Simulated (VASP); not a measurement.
# Na2Au (I4/mcm) in VASP: further runs

The runs below take Na2Au through single point, with PBEsol.

Program: VASP 6.6.1. These are calculated values, not measurements. Logs are shortened: lines on timing, memory, paths and dates and some standing lists are left out, and cuts for length are marked.

### 1 The cell of the first run

It takes space group I4/mcm (No. 140, tetragonal). The conventional cell has a = 7.367 Å, b = 7.367 Å, c = 5.485 Å, α = 90.00°, β = 90.00°, γ = 90.00°. Within 4.1 Å of Na (site symmetry m2m) lie 4 Au at 3.10 Å and 11 Na at 3.29 to 3.93 Å. Within 3.6 Å of Au (site symmetry 422) lie 2 Au at 2.74 Å and 8 Na at 3.10 Å.

### 2 Single point, PBEsol

INCAR

```
SYSTEM = Na2Au
ALGO = Normal
EDIFF = 1E-6
ENCUT = 520
GGA = PS
ISIF = 2
ISMEAR = 1
LASPH = .True.
LCHARG = .True.
LELF = .True.
LREAL = .False.
LVHAR = .True.
LWAVE = .False.
NBANDS = 34
NELM = 60
PREC = Accurate
SIGMA = 0.1
```

KPOINTS

```
k-points
0
Gamma
  6 6 6
  0 0 0
```

POSCAR

```
Na2Au
1.0
   -3.6836099883      3.6836099883      2.7424692403
    3.6836099883     -3.6836099883      2.7424692403
    3.6836099883      3.6836099883     -2.7424692403
Na Au
4 2
Direct
    0.6580000000      0.1580000000      0.8160000000
    0.1580000000      0.3420000000      0.5000000000
    0.3420000000      0.8420000000      0.1840000000
    0.8420000000      0.6580000000      0.5000000000
    0.2500000000      0.2500000000      0.0000000000
    0.7500000000      0.7500000000      0.0000000000
```

Potentials or basis: VASP PAW PBE potentials, release 64 (Na_pv, Au).

The run is started by

```bash
$ cat potpaw_PBE.64/Na_pv/POTCAR potpaw_PBE.64/Au/POTCAR > POTCAR
$ mpirun -np 1 vasp_std > vasp.out
```

OUTCAR:

```text
SYSTEM = Na2Au
   EDIFF = 1E-6
   ENCUT = 520
   GGA = PS
   ISIF = 2
   ISMEAR = 1
   LASPH = .True.
   LREAL = .False.
   NELM = 60
   PREC = Accurate

 ion  position               nearest neighbor table
   1  0.658  0.158  0.816-   5 3.10   6 3.10   5 3.10   6 3.10
   2  0.158  0.342  0.500-   6 3.10   6 3.10   5 3.10   5 3.10
   3  0.342  0.842  0.184-   5 3.10   6 3.10   5 3.10   6 3.10
   4  0.842  0.658  0.500-   5 3.10   5 3.10   6 3.10   6 3.10
   5  0.250  0.250  0.000-   6 2.74   6 2.74   4 3.10   4 3.10   3 3.10   3 3.10   2 3.10   1 3.10
                             1 3.10   2 3.10
   6  0.750  0.750  0.000-   5 2.74   5 2.74   2 3.10   2 3.10   4 3.10   3 3.10   4 3.10   1 3.10
                             1 3.10   3 3.10

  LATTYP: Found a body centered tetragonal cell.
 ALAT       =     7.3672199766
 C/A-ratio  =     0.7445058649

  Lattice vectors:

 A1 = (  -3.6836099883,   3.6836099883,   2.7424692403)
 A2 = (   3.6836099883,  -3.6836099883,   2.7424692403)
 A3 = (   3.6836099883,   3.6836099883,  -2.7424692403)

Analysis of symmetry for initial positions (statically):
=====================================================================
 Subroutine PRICEL returns:
 Original cell was already a primitive cell.

 Routine SETGRP: Setting up the symmetry group for a
 body centered tetragonal supercell.

 Subroutine GETGRP returns: Found 16 space group operations
 (whereof  8 operations were pure point group operations)
 out of a pool of 16 trial point group operations.

The static configuration has the point symmetry C_4h.
 The point group associated with its full space group is D_4h.

Analysis of symmetry for dynamics (positions and initial velocities):
=====================================================================
 Subroutine PRICEL returns:
 Original cell was already a primitive cell.

 Routine SETGRP: Setting up the symmetry group for a
 body centered tetragonal supercell.

 Subroutine GETGRP returns: Found 16 space group operations
 (whereof  8 operations were pure point group operations)
 out of a pool of 16 trial point group operations.

The dynamic configuration has the point symmetry C_4h.
 The point group associated with its full space group is D_4h.

 Subroutine INISYM returns: Found 16 space group operations
 (whereof  8 operations are pure point group operations),
 and found     1 'primitive' translations

----------------------------------------------------------------------------------------

                                     Primitive cell

  volume of cell :     148.8501

  direct lattice vectors                    reciprocal lattice vectors
    -3.683609988  3.683609988  2.742469240     0.000000000  0.135736411  0.182317451
     3.683609988 -3.683609988  2.742469240     0.135736411  0.000000000  0.182317451
     3.683609988  3.683609988 -2.742469240     0.135736411  0.135736411  0.000000000

  length of vectors
     5.887198198  5.887198198  5.887198198     0.227297220  0.227297220  0.191960274

  position of ions in fractional coordinates (direct lattice)
     0.658000000  0.158000000  0.816000000
     0.158000000  0.342000000  0.500000000
     0.342000000  0.842000000  0.184000000
     0.842000000  0.658000000  0.500000000
     0.250000000  0.250000000  0.000000000
     0.750000000  0.750000000  0.000000000

  ion indices of the primitive-cell ions
   primitive index   ion index
                 1           1
                 2           2
                 3           3
                 4           4
                 5           5
                 6           6

----------------------------------------------------------------------------------------

 KPOINTS: k-points

Automatic generation of k-mesh.
 Grid dimensions read from file:
 generate k-points for:    6    6    6

 Generating k-lattice:

  Cartesian coordinates                     Fractional coordinates (reciprocal lattice)
     0.000000000  0.022622735  0.030386242     0.166666667  0.000000000  0.000000000
     0.022622735  0.000000000  0.030386242     0.000000000  0.166666667  0.000000000
     0.022622735  0.022622735  0.000000000     0.000000000  0.000000000  0.166666667

  Length of vectors
     0.037882870  0.037882870  0.031993379

  Shift w.r.t. Gamma in fractional coordinates (k-lattice)
     0.000000000  0.000000000  0.000000000

 Subroutine IBZKPT returns following result:
 ===========================================

 Found     30 irreducible k-points:

 Following reciprocal coordinates:
            Coordinates               Weight
  0.000000  0.000000  0.000000      1.000000
  0.166667  0.000000 -0.000000      8.000000
  0.333333  0.000000 -0.000000      8.000000
  0.500000 -0.000000  0.000000      4.000000
  0.166667  0.166667  0.000000      8.000000
  0.333333  0.166667  0.000000     16.000000
[... 16 lines left out ...]
 -0.333333 -0.333333  0.166667      8.000000
 -0.166667 -0.333333  0.166667      8.000000
 [... further k-points ...]
   k-points           NKPTS =     30   k-points in BZ     NKDIM =     30   number of bands    NBANDS=     34
   number of dos      NEDOS =    301   number of ions     NIONS =      6
   total plane-waves  NPLWV = 110592
   dimension x,y,z NGX =    48 NGY =   48 NGZ =   48
   dimension x,y,z NGXF=    96 NGYF=   96 NGZF=   96
   ions per type =               4   2
   NGX,Y,Z   is equivalent  to a cutoff of  13.55, 13.55, 13.55 a.u.
   NGXF,Y,Z  is equivalent  to a cutoff of  27.11, 27.11, 27.11 a.u.
 SYSTEM =  Na2Au
   PREC   = accura    normal or accurate (medium, high low for compatibility)
   ISTART =      0    job   : 0-new  1-cont  2-samecut
   ICHARG =      2    charge: 1-file 2-atom 10-const
   ISPIN  =      1    spin polarized calculation?
   LNONCOLLINEAR =      F non collinear calculations
   LSORBIT =      F    spin-orbit coupling
   LASPH  =      T    aspherical Exc in radial PAW
   ENCUT  =  520.0 eV  38.22 Ry    6.18 a.u.  10.95 10.95 10.95*2*pi/ulx,y,z
   NELM   =     60;   NELMIN=  2; NELMDL= -5     # of ELM steps
   EDIFF  = 0.1E-05   stopping-criterion for ELM
   LREAL  =      F    real-space projection
   EDIFFG = 0.1E-04   stopping-criterion for IOM
   NSW    =      0    number of steps for IOM
   IBRION =     -1    ionic relax: 0-MD 1-quasi-New 2-CG
   NFREE  =      0    steps in history (QN), initial steepest desc. (CG)
   ISIF   =      2    stress and relaxation
   ISYM   =      2    0-nonsym 1-usesym 2-fastsym
   POTIM  = 0.5000    time-step for ionic-motion
   TEBEG  =    0.0;   TEEND  =   0.0 temperature during run
   PSTRESS=    0.0 pullay stress
   NELECT =      50.0000    total number of electrons
   NUPDOWN=      -1.0000    fix difference up-down
   EMIN   =  10.00;   EMAX   =-10.00  energy-range for DOS
   EFERMI =   0.00;   METHOD = LEGACY
   ISMEAR =     1;   SIGMA  =   0.10  broadening in eV -4-tet -1-fermi 0-gaus
   EFERMI_NEDOS =   21; number of points for ismear=-14 and -15
   IALGO  =     38    algorithm
   IMIX   =      4    mixing-type and parameters
     AMIX     =   0.40;   BMIX     =  1.00
     AMIX_MAG =   1.60;   BMIX_MAG =  1.00
  volume/ion in A,a.u.               =      24.81       167.41
  Fermi-wavevector in a.u.,A,eV,Ry     =   1.138016  2.150539 17.620648  1.295081
  Thomas-Fermi vector in A             =   2.274721
   LORBIT       =      0    0 simple, 1 ext, 2 COOP (PROOUT), +10 PAW based schemes
   GGA     = PS    functional components
   LHFCALC =     F    Hartree Fock is set to
   AEXX    =    0.0000 exact exchange contribution
   IVDW    =     0    specifies the selected vdW correction
   LEPSILON=     F    determine dielectric tensor
   LRPA    =     F    only Hartree local field effects (RPA)
 non-spin polarized calculation
 Methfessel and Paxton  Order N= 1 SIGMA  =   0.10
  energy-cutoff  :      520.00
  volume of cell :      148.85
 maximum number of plane-waves:      4046
 NGX is ok and might be reduce to    48
   NGX = 21   NGY = 21   NGZ = 21

 number of electron      50.0000013 magnetization

 Free energy of the ion-electron system (eV)
  ---------------------------------------------------
  ext. energy  EPLUGINS =         0.00000000
  ---------------------------------------------------
  free energy    TOTEN  =       -14.70872587 eV

  energy without entropy =      -14.70915217  energy(sigma->0) =      -14.70886797

 E-fermi :   2.6687     XC(G=0):  -8.5277

 val. band max:        2.6654213388   @ k =   0.1667   0.0000  -0.0000
 cond. band min:       2.7049280967   @ k =  -0.1667   0.1667   0.1667
 fundamental gap:      0.0395067579
 Fermi energy:         2.6686801116

 k-point     1 :       0.0000    0.0000    0.0000
  band No.  band energies     occupation
      1     -21.6892      2.00000
      2     -21.6853      2.00000
      3     -21.6678      2.00000
      4     -21.6678      2.00000
      5     -21.6500      2.00000
      6     -21.6398      2.00000
[... 26 lines left out ...]
     33       7.8955      0.00000
     34       7.8957      0.00000

 k-point     2 :       0.1667    0.0000   -0.0000
  band No.  band energies     occupation
      1     -21.6886      2.00000
      2     -21.6878      2.00000
      3     -21.6698      2.00000
      4     -21.6670      2.00000
      5     -21.6444      2.00000
      6     -21.6389      2.00000
[... 26 lines left out ...]
     33       7.8732      0.00000
     34       8.4656      0.00000

 k-point     3 :       0.3333    0.0000   -0.0000
  band No.  band energies     occupation
      1     -21.6919      2.00000
      2     -21.6881      2.00000
      3     -21.6695      2.00000
      4     -21.6612      2.00000
      5     -21.6434      2.00000
      6     -21.6387      2.00000
[... 26 lines left out ...]
     33       8.7979      0.00000
     34       9.9239      0.00000

 k-point     4 :       0.5000   -0.0000    0.0000
  band No.  band energies     occupation
      1     -21.6908      2.00000
      2     -21.6908      2.00000
      3     -21.6629      2.00000
      4     -21.6629      2.00000
      5     -21.6442      2.00000
      6     -21.6442      2.00000
[... 26 lines left out ...]
     33       9.4388      0.00000
     34       9.4388      0.00000

 k-point     5 :       0.1667    0.1667    0.0000
  band No.  band energies     occupation
      1     -21.6944      2.00000
      2     -21.6856      2.00000
      3     -21.6678      2.00000
      4     -21.6647      2.00000
      5     -21.6421      2.00000
      6     -21.6386      2.00000
[... 621 lines left out ...]
 k-point    22 :      -0.1667    0.5000    0.1667
  band No.  band energies     occupation
      1     -21.6946      2.00000
      2     -21.6793      2.00000
      3     -21.6727      2.00000
      4     -21.6575      2.00000
      5     -21.6477      2.00000
      6     -21.6450      2.00000
[... 26 lines left out ...]
     33       9.1472      0.00000
     34       9.3436      0.00000

 k-point    23 :      -0.3333   -0.3333    0.1667
  band No.  band energies     occupation
      1     -21.6959      2.00000
      2     -21.6743      2.00000
      3     -21.6730      2.00000
      4     -21.6595      2.00000
      5     -21.6512      2.00000
      6     -21.6436      2.00000
[... 26 lines left out ...]
     33       9.8281      0.00000
     34       9.8611      0.00000

 k-point    24 :      -0.1667   -0.3333    0.1667
  band No.  band energies     occupation
      1     -21.6987      2.00000
      2     -21.6788      2.00000
      3     -21.6644      2.00000
      4     -21.6633      2.00000
      5     -21.6530      2.00000
      6     -21.6382      2.00000
[... 26 lines left out ...]
     33       9.8549      0.00000
     34      10.3575      0.00000

 [... further k-points ...]

------------------------ aborting loop because EDIFF is reached ----------------------------------------

  FORCE on cell =-STRESS in cart. coord.  units (eV):
  Direction    XX          YY          ZZ          XY          YZ          ZX
  --------------------------------------------------------------------------------------
  -------------------------------------------------------------------------------------
  Total       -0.6061314     -0.6061314     -0.3650429      0.0000000      0.0000000      0.0000000
  in kB       -6.5242156     -6.5242156     -3.9292116      0.0000000      0.0000000      0.0000000
  external PRESSURE =      -5.6592142 kB  Pullay stress =       0.0000000 kB

 VOLUME and BASIS-vectors are now :
 -----------------------------------------------------------------------------
  energy-cutoff  :      520.00
  volume of cell :      148.85
      direct lattice vectors                 reciprocal lattice vectors
    -3.683609988  3.683609988  2.742469240     0.000000000  0.135736411  0.182317451
     3.683609988 -3.683609988  2.742469240     0.135736411  0.000000000  0.182317451
     3.683609988  3.683609988 -2.742469240     0.135736411  0.135736411  0.000000000

 POSITION                                       TOTAL-FORCE (eV/Angst)
 -----------------------------------------------------------------------------------
      1.16402      4.84763      0.00000         0.209976      0.209976     -0.000000
      2.51959      1.16402      0.00000        -0.209976      0.209976     -0.000000
      2.51959     -1.16402      2.74247        -0.209976     -0.209976      0.000000
      1.16402      2.51959      2.74247         0.209976     -0.209976     -0.000000
      0.00000      0.00000      1.37123        -0.000000     -0.000000     -0.000000
      0.00000      0.00000      4.11370        -0.000000     -0.000000     -0.000000
 -----------------------------------------------------------------------------------
    total drift:                                0.000000      0.000000     -0.000000

  FREE ENERGIE OF THE ION-ELECTRON SYSTEM (eV)
  ---------------------------------------------------
  free  energy   TOTEN  =       -14.7087258709 eV

  energy  without entropy=      -14.7091521659  energy(sigma->0) =      -14.70886797
```

Run time: 2.7 min. Hardware: 1 thread of Intel Xeon Platinum 8259CL at 2.50GHz (Skylake/Cascade Lake), shared host; peak memory 0.38 GiB.

Results:

```
Free energy            : -14.7087 eV
Pressure               : -0.6 GPa
Largest force          : 0.297 eV/Å
Band gap on the k mesh : zero (bands 25 and 26 overlap by 2.07 eV)
```

Forces on the atoms (eV/Å):
```
Na   0.210  0.210  0.000
Na  -0.210  0.210  0.000
Na  -0.210 -0.210  0.000
Na   0.210 -0.210  0.000
Au   0.000  0.000  0.000
Au   0.000  0.000  0.000
```

Levels at points of the mesh, in eV from the Fermi level:
```tsv
k point	band 21	band 22	band 23	band 24	band 25	band 26	band 27	band 28	band 29	band 30
(0.00, 0.00, 0.00)	-3.03	-2.63	-2.63	0.53	0.80	0.80	1.57	2.53	2.97	2.97
(0.50, 0.00, 0.00)	-3.81	-3.81	-3.73	-3.73	0.12	0.12	1.15	1.15	3.57	3.57
(0.50, 0.50, 0.00)	-3.14	-2.63	-2.63	-2.50	1.06	1.51	1.91	2.01	2.54	3.31
(0.50, 0.50, 0.50)	-3.31	-2.63	-2.63	-1.32	-1.32	-0.25	0.40	1.34	5.03	5.03
```

Caveat: the PAW data sets were made with another functional, which shifts forces and pressure a little; spin-orbit coupling is left out, which moves the levels of the heavy elements.

(Part 1 of 2 ends here.)
